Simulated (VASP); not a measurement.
# Na2Au (I4/mcm) in VASP: further runs, part 2 of 2

VASP 6.6.1. The steps go on from the part before.

### 3 Single point, PBEsol

This run uses another cell than the first one, of 25.31 Å³/atom.

INCAR

```
SYSTEM = Na2Au
  PREC = Accurate
  ENCUT = 520
  EDIFF = 1E-6
  ISMEAR = 1
  SIGMA = 0.1
  LREAL = .False.
  LASPH = .True.
  NELM = 80
  ALGO = Normal
  ISIF = 2
  LWAVE = .False.
  LCHARG = .False.
  GGA = PS
  NBANDS = 34
```

KPOINTS

```
regular mesh
0
Gamma
  6 6 6
  0 0 0
```

POSCAR

```
Na2Au
1.0
   -3.7085000000      3.7085000000      2.7610000000
    3.7085000000     -3.7085000000      2.7610000000
    3.7085000000      3.7085000000     -2.7610000000
Na Au
4 2
Direct
    0.6580000000      0.1580000000      0.8160000000
    0.1580000000      0.3420000000      0.5000000000
    0.3420000000      0.8420000000      0.1840000000
    0.8420000000      0.6580000000      0.5000000000
    0.2500000000      0.2500000000      0.0000000000
    0.7500000000      0.7500000000      0.0000000000
```

Potentials or basis: VASP PAW PBE potentials, release 64 (Na_pv, Au).

The run is started by

```bash
$ cat potpaw_PBE.64/Na_pv/POTCAR potpaw_PBE.64/Au/POTCAR > POTCAR
$ mpirun -np 1 vasp_std > vasp.out
```

OUTCAR:

```text
SYSTEM = Na2Au
   PREC = Accurate
   ENCUT = 520
   EDIFF = 1E-6
   ISMEAR = 1
   LREAL = .False.
   LASPH = .True.
   NELM = 80
   ISIF = 2
   GGA = PS

 ion  position               nearest neighbor table
   1  0.658  0.158  0.816-   5 3.12   6 3.12   5 3.12   6 3.12
   2  0.158  0.342  0.500-   6 3.12   5 3.12   5 3.12   6 3.12
   3  0.342  0.842  0.184-   5 3.12   6 3.12   5 3.12   6 3.12
   4  0.842  0.658  0.500-   5 3.12   6 3.12   6 3.12   5 3.12
   5  0.250  0.250  0.000-   6 2.76   6 2.76   1 3.12   2 3.12   3 3.12   4 3.12   2 3.12   4 3.12
                             1 3.12   3 3.12
   6  0.750  0.750  0.000-   5 2.76   5 2.76   1 3.12   3 3.12   4 3.12   3 3.12   4 3.12   1 3.12
                             2 3.12   2 3.12

  LATTYP: Found a body centered tetragonal cell.
 ALAT       =     7.4170000000
 C/A-ratio  =     0.7445058649

  Lattice vectors:

 A1 = (  -3.7085000000,   3.7085000000,   2.7610000000)
 A2 = (   3.7085000000,  -3.7085000000,   2.7610000000)
 A3 = (   3.7085000000,   3.7085000000,  -2.7610000000)

Analysis of symmetry for initial positions (statically):
=====================================================================
[... 188 lines left out ...]
 Fermi energy:         2.5495372230

 k-point     1 :       0.0000    0.0000    0.0000
  band No.  band energies     occupation
      1     -21.8210      2.00000
      2     -21.8173      2.00000
      3     -21.8005      2.00000
      4     -21.8005      2.00000
      5     -21.7838      2.00000
      6     -21.7746      2.00000
[... 877 lines left out ...]
     33       9.6511      0.00000
     34      10.1574      0.00000

 [... further k-points ...]

------------------------ aborting loop because EDIFF is reached ----------------------------------------

  FORCE on cell =-STRESS in cart. coord.  units (eV):
  Direction    XX          YY          ZZ          XY          YZ          ZX
  --------------------------------------------------------------------------------------
  -------------------------------------------------------------------------------------
  Total       -1.0186591     -1.0186591     -1.1169633      0.0000000      0.0000000      0.0000000
  in kB      -10.7452495    -10.7452495    -11.7822035      0.0000000      0.0000000      0.0000000
  external PRESSURE =     -11.0909008 kB  Pullay stress =       0.0000000 kB

 VOLUME and BASIS-vectors are now :
 -----------------------------------------------------------------------------
  energy-cutoff  :      520.00
  volume of cell :      151.89
      direct lattice vectors                 reciprocal lattice vectors
    -3.708500000  3.708500000  2.761000000     0.000000000  0.134825401  0.181093807
     3.708500000 -3.708500000  2.761000000     0.134825401  0.000000000  0.181093807
     3.708500000  3.708500000 -2.761000000     0.134825401  0.134825401  0.000000000

 POSITION                                       TOTAL-FORCE (eV/Angst)
 -----------------------------------------------------------------------------------
      1.17189      4.88039      0.00000         0.216234      0.216234     -0.000000
      2.53661      1.17189      0.00000        -0.216234      0.216234     -0.000000
      2.53661     -1.17189      2.76100        -0.216234     -0.216234      0.000000
      1.17189      2.53661      2.76100         0.216234     -0.216234      0.000000
      0.00000      0.00000      1.38050         0.000000      0.000000      0.000000
      0.00000      0.00000      4.14150         0.000000      0.000000      0.000000
 -----------------------------------------------------------------------------------
    total drift:                                0.000000      0.000000     -0.000000

  FREE ENERGIE OF THE ION-ELECTRON SYSTEM (eV)
  ---------------------------------------------------
  free  energy   TOTEN  =       -14.6931485216 eV

  energy  without entropy=      -14.6934636771  energy(sigma->0) =      -14.69325357
```

stdout:

```text
POSCAR found type information on POSCAR NaAu
 POSCAR found :  2 types and       6 ions
 scaLAPACK will be used
 -----------------------------------------------------------------------------
|                                                                             |
|                                                                             |
|     You enforced a specific xc type in the INCAR file but a different       |
|     I HOPE YOU KNOW WHAT YOU ARE DOING!                                     |
|                                                                             |
 -----------------------------------------------------------------------------

 LDA part: xc-table for (Slater+PW92), standard interpolation
 POSCAR, INCAR and KPOINTS ok, starting setup
 FFT: planning ... GRIDC
 FFT: planning ... GRID_SOFT
 FFT: planning ... GRID
 WAVECAR not read
 entering main loop
```

Wall time 2.3 min (1 thread of Intel Xeon Platinum 8259CL at 2.50GHz (Skylake/Cascade Lake), shared host); peak memory 0.38 GiB.

Results:

```
Free energy            : -14.6931 eV
Pressure               : -1.1 GPa
Largest force          : 0.306 eV/Å
Band gap on the k mesh : zero (bands 25 and 26 overlap by 2.05 eV)
```

Forces in eV/Å, atoms in the order of the input:
```
Na   0.216  0.216  0.000
Na  -0.216  0.216  0.000
Na  -0.216 -0.216  0.000
Na   0.216 -0.216  0.000
Au   0.000  0.000  0.000
Au   0.000  0.000  0.000
```

Caveat: the PAW data sets were made with another functional, which shifts forces and pressure a little; spin-orbit coupling is left out, which moves the levels of the heavy elements.

### 4 Single point, PBEsol

This run uses another cell than the first one, of 25.82 Å³/atom.

INCAR

```
SYSTEM = Na2Au
ALGO     = Normal         ! electronic algorithm
EDIFF    = 1E-6           ! SCF threshold, eV
ENCUT    = 520            ! plane-wave cutoff, eV
GGA      = PS             ! functional
ISIF     = 2              ! what is computed and relaxed
ISMEAR   = 1              ! smearing method
LASPH    = .TRUE.         ! aspherical terms in the spheres
LCHARG   = .TRUE.         ! write CHGCAR
LELF     = .TRUE.         ! ELF
LREAL    = .FALSE.        ! projectors in reciprocal space
LVHAR    = .TRUE.       
LWAVE    = .FALSE.        ! write WAVECAR
NBANDS   = 34             ! bands
NELM     = 100            ! most SCF steps
PREC     = Accurate       ! precision mode
SIGMA    = 0.1            ! smearing width, eV
```

KPOINTS

```
k-points
0
G
  6 6 6
  0 0 0
```

POSCAR: that of step 3 with these lines changed.

```diff
@@ -2,5 +2,5 @@
 1.0
-   -3.7085000000      3.7085000000      2.7610000000
-    3.7085000000     -3.7085000000      2.7610000000
-    3.7085000000      3.7085000000     -2.7610000000
+   -3.7330603184      3.7330603184      2.7792853011
+    3.7330603184     -3.7330603184      2.7792853011
+    3.7330603184      3.7330603184     -2.7792853011
 Na Au
```

The run is started by

```bash
$ cat potpaw_PBE.64/Na_pv/POTCAR potpaw_PBE.64/Au/POTCAR > POTCAR
$ mpirun -np 1 vasp_std > vasp.out
```

It took 2.3 min on 1 thread of Intel Xeon Platinum 8259CL at 2.50GHz (Skylake/Cascade Lake), shared host; peak memory 0.38 GiB.

The run converged. Its results:

| Item | Value |
| --- | --- |
| Free energy | -14.6679 eV |
| Pressure | -1.6 GPa |
| Largest force | 0.314 eV/Å |
| Band gap on the k mesh | zero (bands 25 and 26 overlap by 2.03 eV) |

Forces in eV/Å, atoms in the order of the input:
```
Na   0.222  0.222  0.000
Na  -0.222  0.222  0.000
Na  -0.222 -0.222  0.000
Na   0.222 -0.222  0.000
Au   0.000  0.000  0.000
Au   0.000  0.000  0.000
```

Stress tensor (GPa, compression positive):
```
-1.45  0.00  0.00
 0.00 -1.45  0.00
 0.00  0.00 -1.86
```

Levels at points of the mesh, in eV from the Fermi level:
| k point | band 23 | band 24 | band 25 | band 26 | band 27 | band 28 |
| --- | --- | --- | --- | --- | --- | --- |
| (0.00, 0.00, 0.00) | -2.62 | 0.48 | 0.81 | 0.81 | 1.55 | 2.32 |
| (0.50, 0.00, 0.00) | -3.64 | -3.64 | 0.11 | 0.11 | 1.13 | 1.13 |
| (0.50, 0.50, 0.00) | -2.62 | -2.42 | 1.06 | 1.51 | 1.83 | 1.88 |
| (0.50, 0.50, 0.50) | -2.62 | -1.26 | -1.26 | -0.26 | 0.42 | 1.21 |

Caveat: the PAW data sets were made with another functional, which shifts forces and pressure a little; spin-orbit coupling is left out, which moves the levels of the heavy elements.

### 5 Single point, PBEsol

This run uses another cell than the first one, of 26.33 Å³/atom.

INCAR

```
  PREC = Accurate
  ENCUT = 520
  EDIFF = 1E-6
  ISMEAR = 1
  SIGMA = 0.1
  LREAL = False
  LASPH = True
  NELM = 80
  ALGO = Normal
  ISIF = 2
  LWAVE = False
  LCHARG = True
  GGA = PS
  LELF = True
  LVHAR = True
  NBANDS = 34
```

KPOINTS

```
Automatic mesh
0
Gamma
  6 6 6
```

POSCAR: that of step 4 with these lines changed.

```diff
@@ -2,5 +2,5 @@
 1.0
-   -3.7330603184      3.7330603184      2.7792853011
-    3.7330603184     -3.7330603184      2.7792853011
-    3.7330603184      3.7330603184     -2.7792853011
+   -3.7573016491      3.7573016491      2.7973331139
+    3.7573016491     -3.7573016491      2.7973331139
+    3.7573016491      3.7573016491     -2.7973331139
 Na Au
```

The run is started by

```bash
$ cat potpaw_PBE.64/Na_pv/POTCAR potpaw_PBE.64/Au/POTCAR > POTCAR
$ mpirun -np 1 vasp_std > vasp.out
```

Wall time 2.2 min (1 thread of Intel Xeon Platinum 8259CL at 2.50GHz (Skylake/Cascade Lake), shared host); peak memory 0.38 GiB.

Results (log left out):

| Quantity | Value |
| --- | --- |
| Free energy | -14.6341 eV |
| Pressure | -2.0 GPa |
| Largest force | 0.320 eV/Å |
| Band gap on the k mesh | zero (bands 25 and 26 overlap by 2.01 eV) |

Forces in eV/Å, atoms in the order of the input:
```
Na   0.226  0.226  0.000
Na  -0.226  0.226  0.000
Na  -0.226 -0.226  0.000
Na   0.226 -0.226  0.000
Au   0.000  0.000  0.000
Au   0.000  0.000  0.000
```

Stress tensor (GPa, compression positive):
```
-1.78  0.00  0.00
 0.00 -1.78  0.00
 0.00  0.00 -2.46
```

Levels at points of the mesh, in eV from the Fermi level:
```
           k point  band 21  band 22  band 23  band 24  band 25  band 26  band 27  band 28  band 29  band 30
(0.00, 0.00, 0.00)    -2.97    -2.62    -2.62     0.46     0.82     0.82     1.55     2.22     2.90     2.90
(0.50, 0.00, 0.00)    -3.69    -3.69    -3.60    -3.60     0.10     0.10     1.11     1.11     3.44     3.44
(0.50, 0.50, 0.00)    -3.07    -2.62    -2.62    -2.38     1.06     1.51     1.75     1.87     2.47     3.13
(0.50, 0.50, 0.50)    -3.23    -2.62    -2.62    -1.23    -1.23    -0.26     0.43     1.14     4.90     4.90
```

Caveat: the PAW data sets were made with another functional, which shifts forces and pressure a little; spin-orbit coupling is left out, which moves the levels of the heavy elements.

### 6 The runs side by side

```csv
cell,gap on the mesh (eV),pressure (GPa),largest force (eV/Å)
"a = 5.887 Å, angles 102.5, 102.5, 124.5°, 6 atoms",none,-0.6,0.30
"a = 5.927 Å, angles 102.5, 102.5, 124.5°, 6 atoms",none,-1.1,0.31
"a = 5.966 Å, angles 102.5, 102.5, 124.5°, 6 atoms",none,-1.6,0.31
"a = 6.005 Å, angles 102.5, 102.5, 124.5°, 6 atoms",none,-2.0,0.32
```

Alike in all rows: task single point; level PBEsol; potentials or basis VASP PAW PBE potentials, release 64 (Na_pv, Au); no spin polarisation; k mesh 6 × 6 × 6; cutoff (eV) 520; smearing methfessel-paxton 0.1 eV.

Caveats: the PAW data sets were made with another functional, which shifts forces and pressure a little; spin-orbit coupling is left out, which moves the levels of the heavy elements.

Total energies depend on the potentials used, so only differences within one code and one set of settings carry meaning.
